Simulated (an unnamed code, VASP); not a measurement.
# ZrO2: VASP beside the unnamed code, part 2 of 3

Aim: how closely do two programs agree when they are given the same cell, functional and k mesh? Of the first pair: The cell is taken from a series of runs on this material, whose earlier steps may have relaxed, scaled, displaced or heated it; both programs get it as it stands.

VASP 6.6.1 and the unnamed code.

So far: Set-up; the unnamed code: relaxation of cell and atoms, PBEsol.

## Step 3: VASP: relaxation of cell and atoms, PBEsol

Level of this step: PBEsol; plane waves and PAW (Zr_sv, O) (VASP).

The same cell, functional, mesh and smearing now go to VASP, with its own data sets.

Lines of VASP's logs that name or quote its potential files are left out.

The input, INCAR:

```
SYSTEM = ZrO2
PREC = Accurate
ENCUT = 600
EDIFF = 1E-07
NELM = 120
ISMEAR = -1
SIGMA = 0.02
LREAL = .FALSE.
ALGO = Normal
GGA = PS
NBANDS = 60
LASPH = .TRUE.
LORBIT = 11
LWAVE = .FALSE.
LCHARG = .FALSE.
ISIF = 3
IBRION = 2
NSW = 80
EDIFFG = -0.005
GGA_COMPAT = .FALSE.
NELMIN = 4
EFERMI = MIDGAP
KPAR = 2
```

The input, POSCAR:

```
ZrO2
1.0
    5.1278250291      0.0000000000     -0.0175184021
    0.0000000000      5.2114257727      0.0000000000
   -0.8659381829      0.0000000000      5.2242298263
Zr O
4 8
Direct
    0.2771570427      0.0432543268      0.2094620427
    0.7228429573      0.5432543268      0.2905379573
    0.7228429573      0.9567456732      0.7905379573
    0.2771570427      0.4567456732      0.7094620427
    0.0700269611      0.3365514630      0.3412730380
    0.9299730389      0.8365514630      0.1587269620
    0.9299730389      0.6634485370      0.6587269620
    0.0700269611      0.1634485370      0.8412730380
    0.4486463154      0.7577209880      0.4795417862
    0.5513536846      0.2577209880      0.0204582138
    0.5513536846      0.2422790120      0.5204582138
    0.4486463154      0.7422790120      0.9795417862
```

The input, KPOINTS:

```
Automatic mesh
0
Gamma
6 6 6
0 0 0
```

Potentials, in the order of the species: Zr_sv and O (PBE family, release 64).

The run is started by

```bash
$ mpirun -np 2 vasp_std
```

Numbers of over 12 decimals in the logs are rounded to 6 here.

The log of the run:

```text
[banner, memory and clock lines left out]
running    2 mpi-ranks, on    1 nodes
 distrk:  each k-point on    1 cores,    2 groups
 distr:  one band on    1 cores,    1 groups

 POSCAR found type information on POSCAR ZrO
 POSCAR found :  2 types and      12 ions
|                                                                             |
|               ----> ADVICE to this user running VASP <----                  |
|                                                                             |
|     You enforced a specific xc type in the INCAR file but a different       |
|     [... a line on the potential file left out ...]
|     I HOPE YOU KNOW WHAT YOU ARE DOING!                                     |
|                                                                             |

 LDA part: xc-table for (Slater+PW92), standard interpolation
 POSCAR, INCAR and KPOINTS ok, starting setup
 FFT: planning ... GRIDC
 FFT: planning ... GRID_SOFT
 FFT: planning ... GRID
 WAVECAR not read
 entering main loop
       N       E                     dE             d eps       ncg     rms          rms(c)
DAV:   1     0.102230015289E+04    0.10223E+04   -0.58301E+04  9600   0.182E+03
DAV:   2    -0.507837999831E+02   -0.10731E+04   -0.10304E+04 11436   0.487E+02
DAV:   3    -0.135851231738E+03   -0.85067E+02   -0.84551E+02 12740   0.131E+02
DAV:   4    -0.141823121789E+03   -0.59719E+01   -0.59654E+01 15360   0.277E+01
DAV:   5    -0.142093304838E+03   -0.27018E+00   -0.27015E+00 12564   0.455E+00    0.542E+01
DAV:   6    -0.120415393816E+03    0.21678E+02   -0.11236E+02 12324   0.479E+01    0.235E+01
DAV:   7    -0.120366981255E+03    0.48413E-01   -0.81730E+00 13216   0.116E+01    0.137E+01
DAV:   8    -0.120286576614E+03    0.80405E-01   -0.85006E-01 11668   0.462E+00    0.124E+00
DAV:   9    -0.120280153787E+03    0.64228E-02   -0.16029E-01 11944   0.159E+00    0.856E-01
DAV:  10    -0.120280702238E+03   -0.54845E-03   -0.28343E-02 11704   0.942E-01    0.412E-01
DAV:  11    -0.120281064228E+03   -0.36199E-03   -0.25033E-03 11776   0.260E-01    0.578E-02
DAV:  12    -0.120281090445E+03   -0.26217E-04   -0.46607E-04 11340   0.104E-01    0.720E-02
DAV:  13    -0.120281075566E+03    0.14879E-04   -0.19393E-04 11072   0.708E-02    0.254E-02
DAV:  14    -0.120281074376E+03    0.11905E-05   -0.27161E-05 11816   0.267E-02    0.103E-02
DAV:  15    -0.120281074909E+03   -0.53316E-06   -0.21384E-06 12136   0.745E-03    0.285E-03
DAV:  16    -0.120281074737E+03    0.17195E-06   -0.44428E-07  9640   0.289E-03    0.513E-04
DAV:  17    -0.120281074710E+03    0.26981E-07   -0.26150E-08  5888   0.855E-04
   1 F= -.12028107E+03 E0= -.12028107E+03  d E =-.120281E+03
[...]
2 F= -.12028078E+03 E0= -.12028078E+03  d E =0.294272E-03
[...]
3 F= -.12028127E+03 E0= -.12028127E+03  d E =-.190751E-03
[...]
4 F= -.12028129E+03 E0= -.12028129E+03  d E =-.283359E-04
[...]
5 F= -.12028132E+03 E0= -.12028132E+03  d E =-.547641E-04
[...]
6 F= -.12028133E+03 E0= -.12028133E+03  d E =-.532852E-05
 trial-energy change:   -0.000005  1 .order   -0.000006   -0.000024    0.000012
 step:   0.8179(harm=  0.8465)  dis= 0.00024  next Energy=  -120.281328 (dE=-0.745E-05)
 bond charge predicted
       N       E                     dE             d eps       ncg     rms          rms(c)
DAV:   1    -0.120281331317E+03   -0.57517E-05   -0.12598E-03  9640   0.194E-01    0.223E-02
DAV:   2    -0.120281329655E+03    0.16624E-05   -0.37080E-05 11528   0.300E-02    0.942E-03
DAV:   3    -0.120281328515E+03    0.11396E-05   -0.37008E-06 12992   0.110E-02    0.340E-03
DAV:   4    -0.120281328307E+03    0.20786E-06   -0.82075E-07 12504   0.385E-03    0.252E-03
DAV:   5    -0.120281328069E+03    0.23819E-06   -0.10557E-07  5852   0.160E-03    0.145E-03
DAV:   6    -0.120281327807E+03    0.26158E-06   -0.63752E-08  5412   0.109E-03    0.256E-04
DAV:   7    -0.120281327815E+03   -0.77780E-08   -0.33065E-08  5220   0.751E-04
   7 F= -.12028133E+03 E0= -.12028133E+03  d E =-.758958E-05
 curvature:  -0.62 expect dE=-0.473E-05 dE for cont linesearch -0.681E-08
 trial: gam= 0.40376 g(F)=  0.677E-05 g(S)=  0.881E-06 ort = 0.548E-06 (trialstep = 0.118E+01)
 search vector abs. value=  0.125E-04
 reached required accuracy - stopping structural energy minimisation
```

From OUTCAR (step 3):

```text
ion  position               nearest neighbor table
   1  0.277  0.043  0.209-   5 2.05   6 2.06   9 2.15   8 2.15  10 2.17  11 2.23  12 2.25   3 3.33
                             4 3.41   4 3.41   2 3.45   2 3.45   3 3.47   3 3.54
   2  0.723  0.543  0.291-   6 2.05   5 2.06  10 2.15   7 2.15   9 2.17  12 2.23  11 2.25   4 3.33
                             3 3.41   3 3.41   1 3.45   1 3.45   4 3.47   4 3.54
   3  0.723  0.957  0.791-   7 2.05   8 2.06  11 2.15   6 2.15  12 2.17   9 2.23  10 2.25   1 3.33
                             2 3.41   2 3.41   4 3.45   4 3.45   1 3.47   1 3.54
   4  0.277  0.457  0.709-   8 2.05   7 2.06  12 2.15   5 2.15  11 2.17  10 2.23   9 2.25   2 3.33
                             1 3.41   1 3.41   3 3.45   3 3.45   2 3.47   2 3.54
   5  0.070  0.337  0.341-   1 2.05   2 2.06   4 2.15
   6  0.930  0.837  0.159-   2 2.05   1 2.06   3 2.15
   7  0.930  0.663  0.659-   3 2.05   4 2.06   2 2.15
   8  0.070  0.163  0.841-   4 2.05   3 2.06   1 2.15
   9  0.449  0.758  0.480-   1 2.15   2 2.17   3 2.23   4 2.25
  10  0.551  0.258  0.020-   2 2.15   1 2.17   4 2.23   3 2.25
  11  0.551  0.242  0.520-   3 2.15   4 2.17   1 2.23   2 2.25
  12  0.449  0.742  0.980-   4 2.15   3 2.17   2 2.23   1 2.25

  LATTYP: Found a simple monoclinic cell.
 ALAT       =     5.1278549534
 B/A-ratio  =     1.0162974226
 C/A-ratio  =     1.0326949676
 COS(beta)  =    -0.1668924765

 Subroutine GETGRP returns: Found  4 space group operations
 (whereof  2 operations were pure point group operations)

The static configuration has the point symmetry S_2 .
 The point group associated with its full space group is C_2h.

 Found     80 irreducible k-points:

   k-points           NKPTS =     80   k-points in BZ     NKDIM =     80   number of bands    NBANDS=     60

   dimension x,y,z NGX =    42 NGY =   42 NGZ =   42
   dimension x,y,z NGXF=    84 NGYF=   84 NGZF=   84

   ENCUT  =  600.0 eV  44.10 Ry    6.64 a.u.  10.24 10.41 10.58*2*pi/ulx,y,z

   NELECT =      96.0000    total number of electrons

 k-points in reciprocal lattice and weights: Automatic mesh
   0.00000000  0.00000000  0.00000000       0.005
   0.16666667  0.00000000  0.00000000       0.009
   0.33333333  0.00000000 -0.00000000       0.009
   0.50000000  0.00000000 -0.00000000       0.005
   0.00000000  0.16666667  0.00000000       0.009
   0.16666667  0.16666667  0.00000000       0.019
   0.33333333  0.16666667 -0.00000000       0.019
   0.50000000  0.16666667 -0.00000000       0.009
   0.00000000  0.33333333  0.00000000       0.009
[...]
0.33333333  0.50000000  0.50000000       0.009
   0.50000000  0.50000000  0.50000000       0.005

 average (electrostatic) potential at core
       1 -76.2089       2 -76.2089       3 -76.2089       4 -76.2089       5 -67.3851
       6 -67.3851       7 -67.3851       8 -67.3851       9 -67.7799      10 -67.7799
      11 -67.7799      12 -67.7799

 E-fermi :   7.6197

 k-point     1 :       0.0000    0.0000    0.0000
  band No.  band energies     occupation
    ...
     44       4.9916      2.00000
     45       5.1785      2.00000
     46       5.3284      2.00000
     47       5.6470      2.00000
     48       5.8321      2.00000
     49       9.8014      0.00000
     50      10.2080      0.00000
     51      10.4989      0.00000
     52      10.7682      0.00000
     53      10.8247      0.00000
    ...

 k-point     2 :       0.1667    0.0000    0.0000
  band No.  band energies     occupation
    ...
     44       5.0167      2.00000
     45       5.1424      2.00000
     46       5.3163      2.00000
     47       5.3763      2.00000
     48       5.8133      2.00000
     49       9.9267      0.00000
     50      10.0197      0.00000
     51      10.3056      0.00000
     52      10.7153      0.00000
     53      11.0749      0.00000
    ...

 k-point     3 :       0.3333    0.0000   -0.0000
  band No.  band energies     occupation
    ...
     44       4.9766      2.00000
     45       5.1399      2.00000
     46       5.2278      2.00000
     47       5.3911      2.00000
     48       5.7721      2.00000
     49       9.5657      0.00000
     50      10.2233      0.00000
     51      10.4936      0.00000
     52      10.4998      0.00000
     53      11.1234      0.00000
    ...

  Total        0.0009687      0.0097954      0.0109663      0.0000000      0.0000000      0.0010125
  in kB        0.0111136      0.1123757      0.1258086      0.0000000      0.0000000      0.0116162
  external PRESSURE =       0.0830993 kB  Pullay stress =       0.0000000 kB

  energy-cutoff  :      600.00
  volume of cell :      139.66
      direct lattice vectors                 reciprocal lattice vectors
     5.129795051  0.000000000 -0.016462350     0.195043203  0.000000000  0.032295272
     0.000000000  5.213009811  0.000000000     0.000000000  0.191827761  0.000000000
    -0.865191654  0.000000000  5.225215320     0.000614495  0.000000000  0.191481421

 POSITION                                       TOTAL-FORCE (eV/Angst)
 -----------------------------------------------------------------------------------
      1.24098      0.22386      1.08982        -0.002343      0.002707     -0.000928
      3.45622      2.83036      1.50632         0.002343      0.002707      0.000928
      3.02363      4.98915      4.11893         0.002343     -0.002707      0.000928
      0.80838      2.38265      3.70243        -0.002343     -0.002707     -0.000928
      0.06478      1.75466      1.78186         0.000950      0.002773     -0.002779
      4.63242      4.36116      0.81429        -0.000950      0.002773      0.002779
      4.19982      3.45835      3.42689        -0.000950     -0.002773      0.002779
     -0.36781      0.85185      4.39447         0.000950     -0.002773     -0.002779
      1.88565      3.94984      2.49987        -0.000517      0.001242      0.001814
      2.81155      1.34334      0.09627         0.000517      0.001242     -0.001814
      2.37895      1.26317      2.70888         0.000517     -0.001242     -0.001814
      1.45306      3.86967      5.11248        -0.000517     -0.001242      0.001814
 -----------------------------------------------------------------------------------
    total drift:                                0.000000     -0.000000      0.000000

  FREE ENERGIE OF THE ION-ELECTRON SYSTEM (eV)
  ---------------------------------------------------
  free  energy   TOTEN  =      -120.2813278152 eV

  energy  without entropy=     -120.2813278152  energy(sigma->0) =     -120.28132782

 reached required accuracy - stopping structural energy minimisation

 total charge
# of ion       s       p       d       tot
------------------------------------------
    1        2.186   6.063   1.423   9.672
    2        2.186   6.063   1.423   9.672
    3        2.186   6.063   1.423   9.672
    4        2.186   6.063   1.423   9.672
    5        1.559   3.517   0.000   5.076
    6        1.559   3.517   0.000   5.076
    7        1.559   3.517   0.000   5.076
    8        1.559   3.517   0.000   5.076
    9        1.552   3.514   0.000   5.067
   10        1.552   3.514   0.000   5.067
   11        1.552   3.514   0.000   5.067
   12        1.552   3.514   0.000   5.067
--------------------------------------------------
tot         21.188  52.376   5.692  79.256

[... 3 further parts left out ...]
```

The run keeps the 4 symmetry operations of its start, so it cannot find a distortion of lower symmetry.

## Step 4: Side by side

Known differences besides the potentials themselves: the unnamed code makes its cores anew for this functional, VASP keeps those of its PBE data sets; the unnamed code adds a Pulay correction to the stress that steers its cell, VASP none. Total energies have different zeros and are not compared.

Compared:

```
                                         quantity  unnamed   VASP  difference
                                      volume (Å³)  139.53  139.66     -0.09 %
edge a after relaxation, in the typed setting (Å)   5.128   5.130     -0.04 %
edge b after relaxation, in the typed setting (Å)   5.211   5.213     -0.03 %
edge c after relaxation, in the typed setting (Å)   5.295   5.296     -0.02 %
```

(Continued in part 3 of 3.)

[Lines on the potential files, build, host, timing and source positions are cut from VASP's logs without a mark.]

[Logs are printed without paths, hosts, clocks, repeated set-up lines and the standing remarks that a program may print on its own settings, such as how far it seeks lower states.]

[Hosts, paths, dates, database ids (printed as entryN), source tags and the programs' standing remarks are cut or masked in the printed files.]

[VASP runs that did not converge can be left out without a line of their own.]
